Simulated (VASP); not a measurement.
# Quasi-harmonic expansion of SrO, part 6 of 6

Aim: the thermal expansion and heat capacity of SrO from phonons at several volumes. The start is a cell from a database of measured crystal structures.

VASP 6.6.1; PBEsol; plane waves and PAW (Sr_sv, O).

So far. Step 10 (Static energy at fixed volume, volume scale 0.98): Little changed from the start: no atom moved by 0.005 Å and no cell edge by 0.1 %.

The database entry behind the starting cell differs from later determinations by our own check (about 0.5 % short), so it need not match the best structure at ambient conditions.

### Step 16. Force constants in the supercell, volume scale 1.08 (continued)

The vibrational free energy by temperature:

| temperature (K) | vibrational free energy (meV/atom) |
| --- | --- |
| 0 | 35.3 |
| 40 | 35.2 |
| 80 | 33.5 |
| 120 | 29.6 |
| 160 | 23.3 |
| 200 | 15.0 |
| 240 | 5.04 |
| 280 | -6.49 |
| 360 | -33.5 |
| 400 | -48.6 |
| 440 | -64.8 |
| 480 | -81.9 |
| 520 | -99.8 |
| 560 | -118 |
| 600 | -138 |
| 640 | -158 |
| 680 | -179 |
| 720 | -200 |
| 760 | -222 |
| 800 | -244 |
| 840 | -267 |
| 880 | -291 |
| 960 | -339 |
| 1000 | -364 |
| 1040 | -389 |
| 1080 | -414 |
| 1120 | -440 |
| 1160 | -467 |
| 1200 | -493 |
| 1240 | -520 |

### Step 17. The series together

Times are for 12 MPI ranks of AMD EPYC 9R45, shared host. Results by setting:

| no. | volume scale | free energy 300 (meV/atom) | zero point energy (meV/atom) | highest frequency (cm⁻¹) | time | memory (GiB) |
| --- | --- | --- | --- | --- | --- | --- |
| 1 | 0.98 | 1.841 | 41.78 | 479.0 | 14 min | 15 |
| 2 | 1 | -0.9454 | 40.43 | 468.6 | 15 min | 17 |
| 3 | 1.02 | -3.763 | 39.12 | 458.7 | 15 min | 16 |
| 4 | 1.04 | -6.663 | 37.84 | 449.0 | 16 min | 16 |
| 5 | 1.06 | -9.693 | 36.56 | 439.6 | 17 min | 16 |
| 6 | 1.08 | -12.77 | 35.33 | 430.8 | 17 min | 17 |

The runs together. Vibrational free energy against temperature; values in meV/atom:

| temperature (K) | 0.98 | 1 | 1.02 | 1.04 | 1.06 | 1.08 |
| --- | --- | --- | --- | --- | --- | --- |
| 0 | 41.8 | 40.4 | 39.1 | 37.8 | 36.6 | 35.3 |
| 40 | 41.7 | 40.3 | 39.0 | 37.7 | 36.4 | 35.2 |
| 80 | 40.5 | 39.1 | 37.7 | 36.3 | 34.9 | 33.5 |
| 160 | 32.5 | 30.7 | 28.9 | 27.1 | 25.2 | 23.3 |
| 200 | 25.7 | 23.6 | 21.6 | 19.5 | 17.3 | 15.0 |
| 240 | 17.2 | 14.9 | 12.5 | 10.1 | 7.59 | 5.04 |
| 280 | 7.31 | 4.67 | 2.01 | -0.731 | -3.59 | -6.49 |
| 360 | -16.3 | -19.6 | -22.9 | -26.3 | -29.8 | -33.5 |
| 400 | -29.8 | -33.4 | -37.0 | -40.7 | -44.6 | -48.6 |
| 440 | -44.3 | -48.2 | -52.1 | -56.2 | -60.4 | -64.8 |
| 480 | -59.6 | -63.8 | -68.1 | -72.5 | -77.1 | -81.9 |
| 560 | -92.7 | -97.6 | -103 | -108 | -113 | -118 |
| 600 | -110 | -116 | -121 | -126 | -132 | -138 |
| 640 | -129 | -134 | -140 | -146 | -152 | -158 |
| 680 | -148 | -153 | -159 | -166 | -172 | -179 |
| 760 | -187 | -194 | -200 | -207 | -214 | -222 |
| 800 | -208 | -215 | -222 | -229 | -237 | -244 |
| 840 | -229 | -236 | -244 | -251 | -259 | -267 |
| 880 | -251 | -258 | -266 | -274 | -282 | -291 |
| 960 | -295 | -304 | -312 | -320 | -330 | -339 |
| 1000 | -318 | -327 | -336 | -344 | -354 | -364 |
| 1040 | -342 | -351 | -360 | -369 | -379 | -389 |
| 1080 | -366 | -375 | -384 | -394 | -404 | -414 |
| 1160 | -414 | -424 | -434 | -444 | -455 | -467 |
| 1200 | -439 | -449 | -460 | -470 | -482 | -493 |
| 1240 | -464 | -475 | -486 | -497 | -508 | -520 |

### Step 18. Thermal expansion

This step: quasi-harmonic approximation, PBEsol, no electronic free energy; plane waves and PAW (VASP 6.6.1).

At each temperature the sum of static and vibrational free energy is fitted against volume; its minimum is the volume at that temperature.

Derived from the runs above.

This step gave:

```
volume expansion 300 : 44.31 1e-6/K
volume 300           : 17.19 Å³/atom
bulk modulus 300     : 85.18 GPa
heat capacity p 300  : 23.14 J/K/mol of atoms
static volume        : 16.93 Å³/atom
```

The volume by temperature:

| temperature (K) | volume (Å³/atom) |
| --- | --- |
| 0 | 17.1 |
| 20 | 17.0 |
| 60 | 17.1 |
| 80 | 17.1 |
| 100 | 17.1 |
| 140 | 17.1 |
| 160 | 17.1 |
| 180 | 17.1 |
| 220 | 17.1 |
| 240 | 17.1 |
| 280 | 17.2 |
| 300 | 17.2 |
| 320 | 17.2 |
| 360 | 17.2 |
| 380 | 17.3 |
| 400 | 17.3 |
| 440 | 17.3 |
| 460 | 17.3 |
| 480 | 17.3 |
| 520 | 17.4 |
| 540 | 17.4 |
| 560 | 17.4 |
| 600 | 17.4 |
| 620 | 17.5 |
| 640 | 17.5 |
| 680 | 17.5 |
| 700 | 17.5 |
| 720 | 17.6 |
| 760 | 17.6 |
| 780 | 17.6 |
| 820 | 17.7 |
| 840 | 17.7 |
| 860 | 17.7 |
| 900 | 17.8 |
| 920 | 17.8 |
| 940 | 17.8 |
| 980 | 17.9 |
| 1000 | 17.9 |

Table of volume expansion coefficient by temperature:

| temperature (K) | volume expansion coefficient (1e-6/K) |
| --- | --- |
| 40 | 5.75 |
| 80 | 17.1 |
| 140 | 31.0 |
| 180 | 36.2 |
| 220 | 39.7 |
| 260 | 42.3 |
| 320 | 45.2 |
| 360 | 46.7 |
| 400 | 48.1 |
| 460 | 50.1 |
| 500 | 51.3 |
| 540 | 52.5 |
| 580 | 53.7 |
| 640 | 55.5 |
| 680 | 56.7 |
| 720 | 57.9 |
| 780 | 59.9 |
| 820 | 61.2 |
| 860 | 62.6 |
| 900 | 64.0 |
| 960 | 66.3 |
| 1000 | 67.4 |

Isothermal bulk modulus against temperature:

temperature (K), isothermal bulk modulus (GPa) and a bar from the least value:
```
        0       91.3 ##############################
       40       91.2 ##############################
      100       90.3 #############################
      140       89.4 ############################
      200       87.9 ##########################
      240       86.8 #########################
      280       85.7 ########################
      340       84.1 ######################
      380       83.0 ####################
      420       81.9 ###################
      480       80.2 #################
      520       79.1 ################
      580       77.4 ##############
      620       76.2 #############
      660       75.1 ###########
      720       73.4 #########
      760       72.2 ########
      800       71.0 #######
      860       69.2 #####
      900       68.1 ###
      960       66.3 #
     1000       65.1
```

Table of heat capacity by temperature; values in J/K/mol of atoms:

| temperature (K) | Cp | Cv |
| --- | --- | --- |
| 0 | 0 | 0 |
| 40 | 3.01 | 3.01 |
| 60 | 6.57 | 6.56 |
| 100 | 12.8 | 12.8 |
| 140 | 17.0 | 16.8 |
| 180 | 19.6 | 19.3 |
| 200 | 20.5 | 20.2 |
| 240 | 21.8 | 21.5 |
| 280 | 22.8 | 22.3 |
| 320 | 23.5 | 22.9 |
| 340 | 23.7 | 23.1 |
| 380 | 24.2 | 23.5 |
| 420 | 24.6 | 23.7 |
| 440 | 24.7 | 23.8 |
| 480 | 25.0 | 24.0 |
| 520 | 25.3 | 24.1 |
| 560 | 25.5 | 24.3 |
| 580 | 25.7 | 24.3 |
| 620 | 25.9 | 24.4 |
| 660 | 26.1 | 24.5 |
| 680 | 26.2 | 24.5 |
| 720 | 26.4 | 24.5 |
| 760 | 26.6 | 24.6 |
| 800 | 26.8 | 24.6 |
| 820 | 26.9 | 24.6 |
| 860 | 27.2 | 24.7 |
| 900 | 27.4 | 24.7 |
| 940 | 27.6 | 24.7 |
| 960 | 27.7 | 24.7 |
| 1000 | 27.9 | 24.7 |

### Step 19. Outcome

```
volume expansion at 300 K                 : 44.3 1e-6/K
volume at 300 K                           : 17.2 Å³/atom
bulk modulus at 300 K                     : 85.2 GPa
heat capacity at constant pressure, 300 K : 23.1 J/K/mol of atoms
```

What this shows: The volume grows by 44.3 millionths per kelvin at 300 K, and lies 1.5 % above the static minimum there. The vibrational free energies scatter by 0.02 meV/atom about their fit near 300 K. A fit linear in ln V would give 44.5 millionths per kelvin and 88.5 GPa at 300 K, which shows how far the choice of fit matters. Phonon-phonon terms beyond the change with volume are left out, and the supercell is small, so the curves are least sure at high temperature.

[Lines on the potential files, build, host, timing and source positions are cut from VASP's logs without a mark.]

[Logs are printed without paths, hosts, clocks, repeated set-up lines and the standing remarks that a program may print on its own settings, such as how far it seeks lower states.]

[Hosts, paths, dates, database ids (printed as entryN), source tags and the programs' standing remarks are cut or masked in the printed files.]

[In band tables of VASP the shares of atoms and orbitals are scaled to a sum of 1 inside the atoms' spheres.]
